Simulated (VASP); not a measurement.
# BaSO4 (F-43m) in VASP: further runs

BaSO4 is run at these levels: PBEsol+D3(BJ); tasks: single point.

Program: VASP 6.6.1. These are calculated values, not measurements. Logs are shortened: lines on timing, memory, paths and dates and some standing lists are left out, and cuts for length are marked.

### Step 1. The cell of the first run

It takes space group F-43m (No. 216, cubic). Conventional cell: a = 7.590 Å, b = 7.590 Å, c = 7.590 Å, α = 90.00°, β = 90.00°, γ = 90.00°. Within 4.2 Å of Ba (site symmetry -43m) lie 12 O at 3.17 Å and 6 S at 3.79 Å. S (site symmetry -43m) has 4 O at 1.53 Å within 2.0 Å. Within 2.0 Å of O (site symmetry 3m) lie 1 S at 1.53 Å.

### Step 2. Single point, PBEsol+D3(BJ)

File INCAR:

```
SYSTEM = BaSO4
ALGO = Normal
EDIFF = 1E-6
ENCUT = 600
GGA = PS
GGA_COMPAT = .False.
ISIF = 2
ISMEAR = 0
IVDW = 12
LASPH = .True.
LCHARG = .False.
LREAL = .False.
LWAVE = .False.
NBANDS = 29
NELM = 120
PREC = Accurate
SIGMA = 0.01
```

File KPOINTS:

```
k-points
0
Gamma
  4 4 4
  0 0 0
```

File POSCAR:

```
BaSO4
1.0
    0.0000000000      3.7948948992      3.7948948992
    3.7948948992      0.0000000000      3.7948948992
    3.7948948992      3.7948948992      0.0000000000
Ba S O
1 1 4
Direct
    0.5000000000      0.5000000000      0.5000000000
    0.0000000000      0.0000000000      0.0000000000
    0.1163880000      0.1163880000      0.1163880000
    0.6508360000      0.1163880000      0.1163880000
    0.1163880000      0.6508360000      0.1163880000
    0.1163880000      0.1163880000      0.6508360000
```

Potentials or basis: VASP PAW PBE potentials, release 64 (Ba_sv, S, O).

Started as:

```console
$ cat potpaw_PBE.64/Ba_sv/POTCAR potpaw_PBE.64/S/POTCAR potpaw_PBE.64/O/POTCAR > POTCAR
$ mpirun -np 1 vasp_std > vasp.out
```

OUTCAR:

```text
SYSTEM = BaSO4
   EDIFF = 1E-6
   ENCUT = 600
   GGA = PS
   ISIF = 2
   ISMEAR = 0
   IVDW = 12
   LASPH = .True.
   LREAL = .False.
   NELM = 120
   PREC = Accurate
 IVDW          = 12

 ion  position               nearest neighbor table
   1  0.500  0.500  0.500-   3 3.17   6 3.17   3 3.17   6 3.17   4 3.17   5 3.17   4 3.17   5 3.17
                             5 3.17   3 3.17   4 3.17   6 3.17
   2  0.000  0.000  0.000-   3 1.53   4 1.53   5 1.53   6 1.53
   3  0.116  0.116  0.116-   2 1.53   1 3.17   1 3.17   1 3.17
   4  0.651  0.116  0.116-   2 1.53   1 3.17   1 3.17   1 3.17
   5  0.116  0.651  0.116-   2 1.53   1 3.17   1 3.17   1 3.17
   6  0.116  0.116  0.651-   2 1.53   1 3.17   1 3.17   1 3.17

  LATTYP: Found a face centered cubic cell.
 ALAT       =     7.5897897984

  Lattice vectors:

 A1 = (   0.0000000000,   3.7948948992,   3.7948948992)
 A2 = (   3.7948948992,   0.0000000000,   3.7948948992)
 A3 = (   3.7948948992,   3.7948948992,   0.0000000000)

Analysis of symmetry for initial positions (statically):
=====================================================================
 Subroutine PRICEL returns:
 Original cell was already a primitive cell.

 Routine SETGRP: Setting up the symmetry group for a
 face centered cubic supercell.

 Subroutine GETGRP returns: Found 24 space group operations
 (whereof 24 operations were pure point group operations)
 out of a pool of 48 trial point group operations.

The static configuration has the point symmetry T_d .

Analysis of symmetry for dynamics (positions and initial velocities):
=====================================================================
 Subroutine PRICEL returns:
 Original cell was already a primitive cell.

 Routine SETGRP: Setting up the symmetry group for a
 face centered cubic supercell.

 Subroutine GETGRP returns: Found 24 space group operations
 (whereof 24 operations were pure point group operations)
 out of a pool of 48 trial point group operations.

The dynamic configuration has the point symmetry T_d .

 Subroutine INISYM returns: Found 24 space group operations
 (whereof 24 operations are pure point group operations),
 and found     1 'primitive' translations

----------------------------------------------------------------------------------------

                                     Primitive cell

  volume of cell :     109.3023

  direct lattice vectors                    reciprocal lattice vectors
     0.000000000  3.794894899  3.794894899    -0.131755955  0.131755955  0.131755955
     3.794894899  0.000000000  3.794894899     0.131755955 -0.131755955  0.131755955
     3.794894899  3.794894899  0.000000000     0.131755955  0.131755955 -0.131755955

  length of vectors
     5.366791834  5.366791834  5.366791834     0.228208008  0.228208008  0.228208008

  position of ions in fractional coordinates (direct lattice)
     0.500000000  0.500000000  0.500000000
     0.000000000  0.000000000  0.000000000
     0.116388000  0.116388000  0.116388000
     0.650836000  0.116388000  0.116388000
     0.116388000  0.650836000  0.116388000
     0.116388000  0.116388000  0.650836000

  ion indices of the primitive-cell ions
   primitive index   ion index
                 1           1
                 2           2
                 3           3
                 4           4
                 5           5
                 6           6

----------------------------------------------------------------------------------------

 KPOINTS: k-points

Automatic generation of k-mesh.
 Grid dimensions read from file:
 generate k-points for:    4    4    4

 Generating k-lattice:

  Cartesian coordinates                     Fractional coordinates (reciprocal lattice)
    -0.032938989  0.032938989  0.032938989     0.250000000  0.000000000  0.000000000
     0.032938989 -0.032938989  0.032938989     0.000000000  0.250000000  0.000000000
     0.032938989  0.032938989 -0.032938989     0.000000000  0.000000000  0.250000000

  Length of vectors
     0.057052002  0.057052002  0.057052002

  Shift w.r.t. Gamma in fractional coordinates (k-lattice)
     0.000000000  0.000000000  0.000000000

 Subroutine IBZKPT returns following result:
 ===========================================

 Found      8 irreducible k-points:

 Following reciprocal coordinates:
            Coordinates               Weight
  0.000000  0.000000  0.000000      1.000000
  0.250000  0.000000  0.000000      8.000000
  0.500000  0.000000  0.000000      4.000000
  0.250000  0.250000  0.000000      6.000000
  0.500000  0.250000  0.000000     24.000000
 -0.250000  0.250000  0.000000     12.000000
  0.500000  0.500000  0.000000      3.000000
 -0.250000  0.500000  0.250000      6.000000
   k-points           NKPTS =      8   k-points in BZ     NKDIM =      8   number of bands    NBANDS=     29
   number of dos      NEDOS =    301   number of ions     NIONS =      6
   total plane-waves  NPLWV = 110592
   dimension x,y,z NGX =    48 NGY =   48 NGZ =   48
   dimension x,y,z NGXF=    96 NGYF=   96 NGZF=   96
   ions per type =               1   1   4
   NGX,Y,Z   is equivalent  to a cutoff of  14.87, 14.87, 14.87 a.u.
   NGXF,Y,Z  is equivalent  to a cutoff of  29.74, 29.74, 29.74 a.u.
 SYSTEM =  BaSO4
   PREC   = accura    normal or accurate (medium, high low for compatibility)
   ISTART =      0    job   : 0-new  1-cont  2-samecut
   ICHARG =      2    charge: 1-file 2-atom 10-const
   ISPIN  =      1    spin polarized calculation?
   LNONCOLLINEAR =      F non collinear calculations
   LSORBIT =      F    spin-orbit coupling
   LASPH  =      T    aspherical Exc in radial PAW
   ENCUT  =  600.0 eV  44.10 Ry    6.64 a.u.  10.72 10.72 10.72*2*pi/ulx,y,z
   NELM   =    120;   NELMIN=  2; NELMDL= -5     # of ELM steps
   EDIFF  = 0.1E-05   stopping-criterion for ELM
   LREAL  =      F    real-space projection
   EDIFFG = 0.1E-04   stopping-criterion for IOM
   NSW    =      0    number of steps for IOM
   IBRION =     -1    ionic relax: 0-MD 1-quasi-New 2-CG
   NFREE  =      0    steps in history (QN), initial steepest desc. (CG)
   ISIF   =      2    stress and relaxation
   ISYM   =      2    0-nonsym 1-usesym 2-fastsym
   POTIM  = 0.5000    time-step for ionic-motion
   TEBEG  =    0.0;   TEEND  =   0.0 temperature during run
   PSTRESS=    0.0 pullay stress
   NELECT =      40.0000    total number of electrons
   NUPDOWN=      -1.0000    fix difference up-down
   EMIN   =  10.00;   EMAX   =-10.00  energy-range for DOS
   EFERMI =   0.00;   METHOD = LEGACY
   ISMEAR =     0;   SIGMA  =   0.01  broadening in eV -4-tet -1-fermi 0-gaus
   EFERMI_NEDOS =   21; number of points for ismear=-14 and -15
   IALGO  =     38    algorithm
   IMIX   =      4    mixing-type and parameters
     AMIX     =   0.40;   BMIX     =  1.00
     AMIX_MAG =   1.60;   BMIX_MAG =  1.00
  volume/ion in A,a.u.               =      18.22       122.93
  Fermi-wavevector in a.u.,A,eV,Ry     =   1.170986  2.212843 18.656424  1.371208
  Thomas-Fermi vector in A             =   2.307437
   LORBIT       =      0    0 simple, 1 ext, 2 COOP (PROOUT), +10 PAW based schemes
   GGA     = PS    functional components
   LHFCALC =     F    Hartree Fock is set to
   AEXX    =    0.0000 exact exchange contribution
   IVDW    =    12    specifies the selected vdW correction
   LEPSILON=     F    determine dielectric tensor
   LRPA    =     F    only Hartree local field effects (RPA)
 non-spin polarized calculation
 Gauss-broadening in eV      SIGMA  =   0.01
  energy-cutoff  :      600.00
  volume of cell :      109.30
 maximum number of plane-waves:      3695
 NGX is ok and might be reduce to    48
   NGX = 21   NGY = 21   NGZ = 21

 number of electron      39.9999996 magnetization

 Free energy of the ion-electron system (eV)
  ---------------------------------------------------
  ext. energy  EPLUGINS =         0.00000000
  ---------------------------------------------------
  free energy    TOTEN  =       -40.10804241 eV

  energy without entropy =      -40.10804241  energy(sigma->0) =      -40.10804241

 E-fermi :   0.3754     XC(G=0):  -8.6574

 val. band max:        0.3169673220   @ k =   0.5000   0.0000   0.0000
 cond. band min:       4.4997792045   @ k =   0.0000   0.0000   0.0000
 fundamental gap:      4.1828118825
 Fermi energy:         0.3754382939

 k-point     1 :       0.0000    0.0000    0.0000
  band No.  band energies     occupation
      1     -25.8021      2.00000
      2     -21.8516      2.00000
      3     -17.7366      2.00000
      4     -17.7366      2.00000
      5     -17.7366      2.00000
      6     -10.8562      2.00000
[... 21 lines left out ...]
     28       8.7507      0.00000
     29       8.7507      0.00000

 k-point     2 :       0.2500    0.0000    0.0000
  band No.  band energies     occupation
      1     -25.7967      2.00000
      2     -21.8442      2.00000
      3     -17.7952      2.00000
      4     -17.7393      2.00000
      5     -17.7393      2.00000
      6     -10.8997      2.00000
[... 21 lines left out ...]
     28       8.8275      0.00000
     29       9.0465      0.00000

 k-point     3 :       0.5000    0.0000    0.0000
  band No.  band energies     occupation
      1     -25.7914      2.00000
      2     -21.8367      2.00000
      3     -17.8532      2.00000
      4     -17.7420      2.00000
      5     -17.7420      2.00000
      6     -10.9352      2.00000
[... 21 lines left out ...]
     28       9.3510      0.00000
     29       9.3907      0.00000

 k-point     4 :       0.2500    0.2500    0.0000
  band No.  band energies     occupation
      1     -25.7954      2.00000
      2     -21.8381      2.00000
      3     -17.8138      2.00000
      4     -17.7463      2.00000
      5     -17.7463      2.00000
      6     -10.8995      2.00000
[... 21 lines left out ...]
     28       8.5090      0.00000
     29       9.2399      0.00000

 k-point     5 :       0.5000    0.2500    0.0000
  band No.  band energies     occupation
      1     -25.7904      2.00000
      2     -21.8268      2.00000
      3     -17.8832      2.00000
      4     -17.7491      2.00000
      5     -17.7486      2.00000
      6     -10.9029      2.00000
[... 21 lines left out ...]
     28       8.8955      0.00000
     29       9.3774      0.00000

 k-point     6 :      -0.2500    0.2500    0.0000
  band No.  band energies     occupation
      1     -25.7918      2.00000
      2     -21.8331      2.00000
      3     -17.8593      2.00000
      4     -17.7472      2.00000
      5     -17.7421      2.00000
      6     -10.9224      2.00000
[... 21 lines left out ...]
     28       9.1527      0.00000
     29       9.1922      0.00000

 k-point     7 :       0.5000    0.5000    0.0000
  band No.  band energies     occupation
      1     -25.7894      2.00000
      2     -21.8168      2.00000
      3     -17.9118      2.00000
      4     -17.7561      2.00000
      5     -17.7561      2.00000
      6     -10.8550      2.00000
[... 21 lines left out ...]
     28       9.3368      0.00000
     29       9.3714      0.00000

 k-point     8 :      -0.2500    0.5000    0.2500
  band No.  band energies     occupation
      1     -25.7890      2.00000
      2     -21.8206      2.00000
      3     -17.9107      2.00000
      4     -17.7574      2.00000
      5     -17.7450      2.00000
      6     -10.9000      2.00000
[... 21 lines left out ...]
     28       9.0332      0.00000
     29       9.2240      0.00000

------------------------ aborting loop because EDIFF is reached ----------------------------------------

 Edisp (eV)   -0.70285

 E8    (eV) :    -0.4524

  FORCE on cell =-STRESS in cart. coord.  units (eV):
  Direction    XX          YY          ZZ          XY          YZ          ZX
  --------------------------------------------------------------------------------------
  -------------------------------------------------------------------------------------
  Total      -6.78285    -6.78285    -6.78285    -0.00000     0.00000     0.00000
  in kB     -99.42447   -99.42447   -99.42447    -0.00000     0.00000     0.00000
  external pressure =      -99.42 kB  Pullay stress =        0.00 kB

 VOLUME and BASIS-vectors are now :
 -----------------------------------------------------------------------------
  energy-cutoff  :      600.00
  volume of cell :      109.30
      direct lattice vectors                 reciprocal lattice vectors
     0.000000000  3.794894899  3.794894899    -0.131755955  0.131755955  0.131755955
     3.794894899  0.000000000  3.794894899     0.131755955 -0.131755955  0.131755955
     3.794894899  3.794894899  0.000000000     0.131755955  0.131755955 -0.131755955

 POSITION                                       TOTAL-FORCE (eV/Angst)
 -----------------------------------------------------------------------------------
      3.79489      3.79489      3.79489        -0.000000     -0.000000     -0.000000
      0.00000      0.00000      0.00000        -0.000000     -0.000000     -0.000000
      0.88336      0.88336      0.88336        -0.940461     -0.940461     -0.940461
      0.88336      2.91153      2.91153        -0.940461      0.940461      0.940461
      2.91153      0.88336      2.91153         0.940461     -0.940461      0.940461
      2.91153      2.91153      0.88336         0.940461      0.940461     -0.940461
 -----------------------------------------------------------------------------------
    total drift:                                0.000001      0.000001      0.000001

  FREE ENERGIE OF THE ION-ELECTRON SYSTEM (eV)
  ---------------------------------------------------
  free  energy   TOTEN  =       -40.8108970338 eV

  energy  without entropy=      -40.8108970338  energy(sigma->0) =      -40.81089703
```

Run time: 54 s. Hardware: 1 thread of Intel Xeon 8481C, shared host; peak memory 0.33 GiB.

Results:

- Free energy: -40.8109 eV
- Pressure: -9.9 GPa
- Largest force: 1.629 eV/Å
- Band gap on the k mesh: 4.18 eV (least direct gap 4.19 eV)
- Dispersion energy per atom: -0.117 eV

Forces in eV/Å, atoms in the order of the input:
```
Ba   0.000  0.000  0.000
S    0.000  0.000  0.000
O   -0.940 -0.940 -0.940
O   -0.940  0.940  0.940
O    0.940 -0.940  0.940
O    0.940  0.940 -0.940
```

Caveat: the cell stands under tension; the PAW data sets were made with another functional, which shifts forces and pressure a little; spin-orbit coupling is left out, which moves the levels of the heavy elements.

(Part 1 of 3 ends here.)
